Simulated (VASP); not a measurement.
# RbMnBr3 (P6_3/mmc) in VASP: further runs

RbMnBr3 is run at these levels: PBEsol+U; tasks: single point.

Program: VASP 6.6.1. These are calculated values, not measurements. Logs are shortened: lines on timing, memory, paths and dates and some standing lists are left out, and cuts for length are marked.

### Step 1. The cell of the first run

It takes space group P6_3/mmc (No. 194, hexagonal). Conventional cell: a = 7.560 Å, b = 7.560 Å, c = 6.350 Å, α = 90.00°, β = 90.00°, γ = 120.00°. Within 5.0 Å of Rb (site symmetry -6m2) lie 12 Br at 3.78 to 3.87 Å and 6 Mn at 4.64 Å. Mn (site symmetry -3m) has 6 Br at 2.68 Å and 2 Mn at 3.17 Å within 3.5 Å. Within 3.5 Å of Br (site symmetry mm2) lie 2 Mn at 2.68 Å.

### Step 2. Single point, PBEsol+U, collinear spin, ferromagnetic start

Input file INCAR:

```
SYSTEM = RbMnBr3
  ALGO = Normal
  EDIFF = 1E-6
  ENCUT = 520
  GGA = PS
  ISIF = 2
  ISMEAR = 0
  ISPIN = 2
  LASPH = .True.
  LCHARG = .True.
  LDAU = .True.
  LDAUJ = 0 0 0
  LDAUL = -1 2 -1
  LDAUPRINT = 1
  LDAUTYPE = 2
  LDAUU = 0 5 0
  LELF = .True.
  LMAXMIX = 4
  LORBIT = 11
  LREAL = .False.
  LVHAR = .True.
  LWAVE = .False.
  MAGMOM = 0 0 5 5 0.04 0.04 0.04 0.04 0.04 0.04
  NBANDS = 58
  NELM = 150
  PREC = Accurate
  SIGMA = 0.05
```

Input file KPOINTS:

```
k-points
0
Gamma
  3 3 3
  0 0 0
```

Input file POSCAR:

```
RbMnBr3
1.0
    7.5599990500      0.0000000000      0.0000000000
   -3.7799995300      6.5471512300      0.0000000000
    0.0000000000      0.0000000000      6.3499999500
Rb Mn Br
2 2 6
Direct
    0.3333333333      0.6666666667      0.7500000000
    0.6666666667      0.3333333333      0.2500000000
    0.0000000000      0.0000000000      0.0000000000
    0.0000000000      0.0000000000      0.5000000000
    0.1650000000      0.3300000000      0.2500000000
    0.8350000000      0.1650000000      0.7500000000
    0.6700000000      0.8350000000      0.2500000000
    0.8350000000      0.6700000000      0.7500000000
    0.1650000000      0.8350000000      0.2500000000
    0.3300000000      0.1650000000      0.7500000000
```

Potentials or basis: VASP PAW PBE potentials, release 64 (Rb_sv, Mn_pv, Br).

Launch:

```bash
$ cat potpaw_PBE.64/Rb_sv/POTCAR potpaw_PBE.64/Mn_pv/POTCAR potpaw_PBE.64/Br/POTCAR > POTCAR
$ mpirun -np 1 vasp_std > vasp.out
```

OUTCAR:

```text
SYSTEM = RbMnBr3
   EDIFF = 1E-6
   ENCUT = 520
   GGA = PS
   ISIF = 2
   ISMEAR = 0
   ISPIN = 2
   LASPH = .True.
   LORBIT = 11
   LREAL = .False.
   NELM = 150
   PREC = Accurate

 ion  position               nearest neighbor table
   1  0.333  0.667  0.750-   6 3.78   6 3.78   8 3.78   8 3.78  10 3.78  10 3.78   7 3.87   7 3.87
                             5 3.87   5 3.87   9 3.87   9 3.87   2 5.40   2 5.40   2 5.40   2 5.40
   2  0.667  0.333  0.250-   9 3.78   9 3.78   5 3.78   5 3.78   7 3.78   7 3.78  10 3.87  10 3.87
                             8 3.87   8 3.87   6 3.87   6 3.87   1 5.40   1 5.40   1 5.40   1 5.40
   3  0.000  0.000  0.000-   7 2.68  10 2.68   8 2.68   5 2.68   9 2.68   6 2.68   4 3.17   4 3.17

   4  0.000  0.000  0.500-   7 2.68  10 2.68   8 2.68   5 2.68   9 2.68   6 2.68   3 3.17   3 3.17

   5  0.165  0.330  0.250-   3 2.68   4 2.68   2 3.78   2 3.78   1 3.87   1 3.87
   6  0.835  0.165  0.750-   3 2.68   4 2.68   1 3.78   1 3.78   2 3.87   2 3.87
   7  0.670  0.835  0.250-   3 2.68   4 2.68   2 3.78   2 3.78   1 3.87   1 3.87
   8  0.835  0.670  0.750-   3 2.68   4 2.68   1 3.78   1 3.78   2 3.87   2 3.87
   9  0.165  0.835  0.250-   3 2.68   4 2.68   2 3.78   2 3.78   1 3.87   1 3.87
  10  0.330  0.165  0.750-   3 2.68   4 2.68   1 3.78   1 3.78   2 3.87   2 3.87

  LATTYP: Found a hexagonal cell.
 ALAT       =     7.5599990500
 C/A-ratio  =     0.8399471889

  Lattice vectors:

 A1 = (   7.5599990500,   0.0000000000,   0.0000000000)
 A2 = (  -3.7799995300,   6.5471512300,   0.0000000000)
 A3 = (   0.0000000000,   0.0000000000,   6.3499999500)

Analysis of symmetry for initial positions (statically):
=====================================================================
 Subroutine PRICEL returns:
 Original cell was already a primitive cell.

 Routine SETGRP: Setting up the symmetry group for a
 hexagonal supercell.

 Subroutine GETGRP returns: Found 24 space group operations
 (whereof 12 operations were pure point group operations)
 out of a pool of 24 trial point group operations.

The static configuration has the point symmetry D_3d.
 The point group associated with its full space group is D_6h.

Analysis of symmetry for dynamics (positions and initial velocities):
=====================================================================
 Subroutine PRICEL returns:
 Original cell was already a primitive cell.

 Routine SETGRP: Setting up the symmetry group for a
 hexagonal supercell.

 Subroutine GETGRP returns: Found 24 space group operations
 (whereof 12 operations were pure point group operations)
 out of a pool of 24 trial point group operations.

[... 236 lines left out ...]
 cond. band min:       3.6152861832   @ k =   0.0000   0.0000   0.0000
 fundamental gap:      3.1537363796
 Fermi energy:         0.7581415219

 spin component 1

 k-point     1 :       0.0000    0.0000    0.0000
  band No.  band energies     occupation
      1     -48.9910      1.00000
      2     -48.9637      1.00000
      3     -48.9543      1.00000
      4     -48.9543      1.00000
      5     -48.9518      1.00000
      6     -48.9518      1.00000
[... 337 lines left out ...]
     54       6.8637      0.00000
     55       7.1829      0.00000
 Fermi energy:         0.7581415219

 spin component 2

 k-point     1 :       0.0000    0.0000    0.0000
  band No.  band energies     occupation
      1     -44.1213      1.00000
      2     -44.0867      1.00000
      3     -44.0717      1.00000
      4     -44.0716      1.00000
      5     -44.0681      1.00000
      6     -44.0681      1.00000
[... 337 lines left out ...]
     54       7.2437      0.00000
     55       7.3572      0.00000
 [bands above 55 left out]

------------------------ aborting loop because EDIFF is reached ----------------------------------------

  FORCE on cell =-STRESS in cart. coord.  units (eV):
  Direction    XX          YY          ZZ          XY          YZ          ZX
  --------------------------------------------------------------------------------------
  -------------------------------------------------------------------------------------
  Total       -0.7991095     -0.7991095      1.3577364      0.0000000     -0.0000000      0.0000000
  in kB       -4.0735124     -4.0735124      6.9211492      0.0000000     -0.0000000      0.0000000
  external PRESSURE =      -0.4086252 kB  Pullay stress =       0.0000000 kB

 VOLUME and BASIS-vectors are now :
 -----------------------------------------------------------------------------
  energy-cutoff  :      520.00
  volume of cell :      314.30
      direct lattice vectors                 reciprocal lattice vectors
     7.559999050  0.000000000  0.000000000     0.132275149  0.076369093  0.000000000
    -3.779999530  6.547151230  0.000000000     0.000000000  0.152738186  0.000000000
     0.000000000  0.000000000  6.349999950     0.000000000  0.000000000  0.157480316

 POSITION                                       TOTAL-FORCE (eV/Angst)
 -----------------------------------------------------------------------------------
     -0.00000      4.36477      4.76250        -0.000000     -0.000000      0.000000
      3.78000      2.18238      1.58750         0.000000     -0.000000      0.000000
      0.00000      0.00000      0.00000         0.000000     -0.000000      0.000000
      0.00000      0.00000      3.17500         0.000000     -0.000000      0.000000
     -0.00000      2.16056      1.58750        -0.000000      0.004732     -0.000000
      5.68890      1.08028      4.76250        -0.004098      0.002366      0.000000
      1.90890      5.46687      1.58750        -0.004098     -0.002366      0.000000
      3.78000      4.38659      4.76250         0.000000     -0.004732      0.000000
     -1.90890      5.46687      1.58750         0.004098     -0.002366      0.000000
      1.87110      1.08028      4.76250         0.004098      0.002366     -0.000000
 -----------------------------------------------------------------------------------
    total drift:                               -0.000000      0.000000     -0.000000

  FREE ENERGIE OF THE ION-ELECTRON SYSTEM (eV)
  ---------------------------------------------------
  free  energy   TOTEN  =       -41.4575128724 eV

  energy  without entropy=      -41.4575128724  energy(sigma->0) =      -41.45751287

 total charge

# of ion       s       p       d       tot
------------------------------------------
    1        1.932   5.352   0.012   7.296
    2        1.932   5.352   0.012   7.296
    3        0.211   6.164   4.897  11.272
    4        0.211   6.164   4.897  11.272
    5        1.601   3.259   0.011   4.871
    6        1.601   3.259   0.011   4.871
    7        1.601   3.259   0.011   4.871
    8        1.601   3.259   0.011   4.871
    9        1.601   3.259   0.011   4.871
   10        1.601   3.259   0.011   4.871
--------------------------------------------------
tot         13.891  42.587   9.886  66.363

 magnetization (x)

# of ion       s       p       d       tot
------------------------------------------
    1        0.000   0.000   0.000   0.001
    2        0.000   0.000   0.000   0.001
    3        0.030   0.027   4.553   4.610
    4        0.030   0.027   4.553   4.610
    5        0.004   0.027   0.003   0.034
    6        0.004   0.027   0.003   0.034
    7        0.004   0.027   0.003   0.034
    8        0.004   0.027   0.003   0.034
    9        0.004   0.027   0.003   0.034
   10        0.004   0.027   0.003   0.034
--------------------------------------------------
tot          0.085   0.217   9.124   9.426
```

stdout:

```text
POSCAR found type information on POSCAR RbMnBr
 POSCAR found :  3 types and      10 ions
 scaLAPACK will be used
 -----------------------------------------------------------------------------
|                                                                             |
|                                                                             |
|     You enforced a specific xc type in the INCAR file but a different       |
|     I HOPE YOU KNOW WHAT YOU ARE DOING!                                     |
|                                                                             |
 -----------------------------------------------------------------------------

 LDA part: xc-table for (Slater+PW92), standard interpolation
 POSCAR, INCAR and KPOINTS ok, starting setup
 FFT: planning ... GRIDC
 FFT: planning ... GRID_SOFT
 FFT: planning ... GRID
 WAVECAR not read
 entering main loop
```

Run time: 9.4 min. Hardware: 1 thread of Intel Xeon 8259CL, shared host; peak memory 0.59 GiB.

Results:

```
Free energy                                           : -41.4575 eV
Pressure                                              : 0.0 GPa
Largest force                                         : 0.005 eV/Å
Band gap on the k mesh                                : 3.15 eV
Net moment                                            : 10.00 μB per cell
Site moments                                          : Rb +0.00; Mn +4.61; Br +0.03 μB
Valence electrons inside the program's atomic spheres : Rb 7.30; Mn 11.27; Br 4.87
```

Forces on the atoms (eV/Å):
```
Rb   0.000  0.000  0.000
Rb   0.000  0.000  0.000
Mn   0.000  0.000  0.000
Mn   0.000  0.000  0.000
Br   0.000  0.005  0.000
Br  -0.004  0.002  0.000
Br  -0.004 -0.002  0.000
Br   0.000 -0.005  0.000
Br   0.004 -0.002  0.000
Br   0.004  0.002  0.000
```

Levels at points of the mesh, in eV from the valence-band top:
Spin up:
```
           k point  band 44  band 45  band 46  band 47  band 48  band 49  band 50  band 51  band 52  band 53
(0.00, 0.00, 0.00)    -0.60    -0.60    -0.47     0.00     0.00     3.16     4.30     5.07     5.29     5.45
```
Spin down:
| k point | band 36 | band 37 | band 38 | band 39 | band 40 | band 41 |
| --- | --- | --- | --- | --- | --- | --- |
| (0.00, 0.00, 0.00) | -0.80 | -0.80 | -0.43 | 3.15 | 3.56 | 4.09 |

Eigenvalues of the final occupation matrices:
```
    site  spin  trace               eigenvalues
site 3 d     1   4.74  0.94 0.94 0.94 0.96 0.96
site 3 d     2   0.18  0.01 0.01 0.02 0.07 0.07
site 4 d     1   4.74  0.94 0.94 0.94 0.96 0.96
site 4 d     2   0.18  0.01 0.01 0.02 0.07 0.07
```

Caveat: the PAW data sets were made with another functional, which shifts forces and pressure a little.

### Step 3. Single point, PBEsol+U, collinear spin, ferromagnetic start

Input file INCAR:

```
SYSTEM = RbMnBr3
PREC = Accurate
ENCUT = 520
EDIFF = 1E-6
ISMEAR = 0
SIGMA = 0.05
LREAL = .FALSE.
LASPH = .TRUE.
NELM = 150
ALGO = Normal
ISIF = 2
LWAVE = .FALSE.
LCHARG = .FALSE.
ISPIN = 2
MAGMOM = 0 0 5 5 0 0 0 0 0 0
LORBIT = 11
LMAXMIX = 4
LDAU = .TRUE.
LDAUTYPE = 2
LDAUL = -1 2 -1
LDAUU = 0 5 0
LDAUJ = 0 0 0
LDAUPRINT = 1
GGA = PS
NBANDS = 58
```

Input file KPOINTS:

```
Automatic mesh
0
G
  3 3 3
  0 0 0
```

POSCAR is that of step 2.

Potentials or basis: VASP PAW PBE potentials, release 64 (Rb_sv, Mn_pv, Br).

Launch:

```bash
$ cat potpaw_PBE.64/Rb_sv/POTCAR potpaw_PBE.64/Mn_pv/POTCAR potpaw_PBE.64/Br/POTCAR > POTCAR
$ mpirun -np 1 vasp_std > vasp.out
```

It took 9.6 min on 1 thread of Intel Xeon 8259CL, shared host; peak memory 0.6 GiB.

It converged, with:

| Quantity | Value |
| --- | --- |
| Free energy | -41.4575 eV |
| Pressure | 0.0 GPa |
| Largest force | 0.005 eV/Å |
| Band gap on the k mesh | 3.15 eV |
| Net moment | 10.00 μB per cell |
| Site moments | Rb +0.00; Mn +4.61; Br +0.03 μB |
| Valence electrons inside the program's atomic spheres | Rb 7.30; Mn 11.27; Br 4.87 |

Forces on the atoms (eV/Å):
```
Rb   0.000  0.000  0.000
Rb   0.000  0.000  0.000
Mn   0.000  0.000  0.000
Mn   0.000  0.000  0.000
Br   0.000  0.005  0.000
Br  -0.004  0.002  0.000
Br  -0.004 -0.002  0.000
Br   0.000 -0.005  0.000
Br   0.004 -0.002  0.000
Br   0.004  0.002  0.000
```

Stress tensor (GPa, compression positive):
```
-0.41  0.00  0.00
 0.00 -0.41  0.00
 0.00  0.00  0.69
```

Levels at points of the mesh, in eV from the valence-band top:
Spin up:
```tsv
k point	band 46	band 47	band 48	band 49	band 50	band 51
(0.00, 0.00, 0.00)	-0.47	0.00	0.00	3.16	4.30	5.07
```
Spin down:
```tsv
k point	band 35	band 36	band 37	band 38	band 39	band 40	band 41	band 42
(0.00, 0.00, 0.00)	-0.89	-0.80	-0.80	-0.43	3.15	3.56	4.09	4.09
```

Eigenvalues of the final occupation matrices:
```csv
site,spin,trace,eigenvalues
site 3 d,1,4.74,0.94 0.94 0.94 0.96 0.96
site 3 d,2,0.18,0.01 0.01 0.02 0.07 0.07
site 4 d,1,4.74,0.94 0.94 0.94 0.96 0.96
site 4 d,2,0.18,0.01 0.01 0.02 0.07 0.07
```

Caveat: the PAW data sets were made with another functional, which shifts forces and pressure a little.
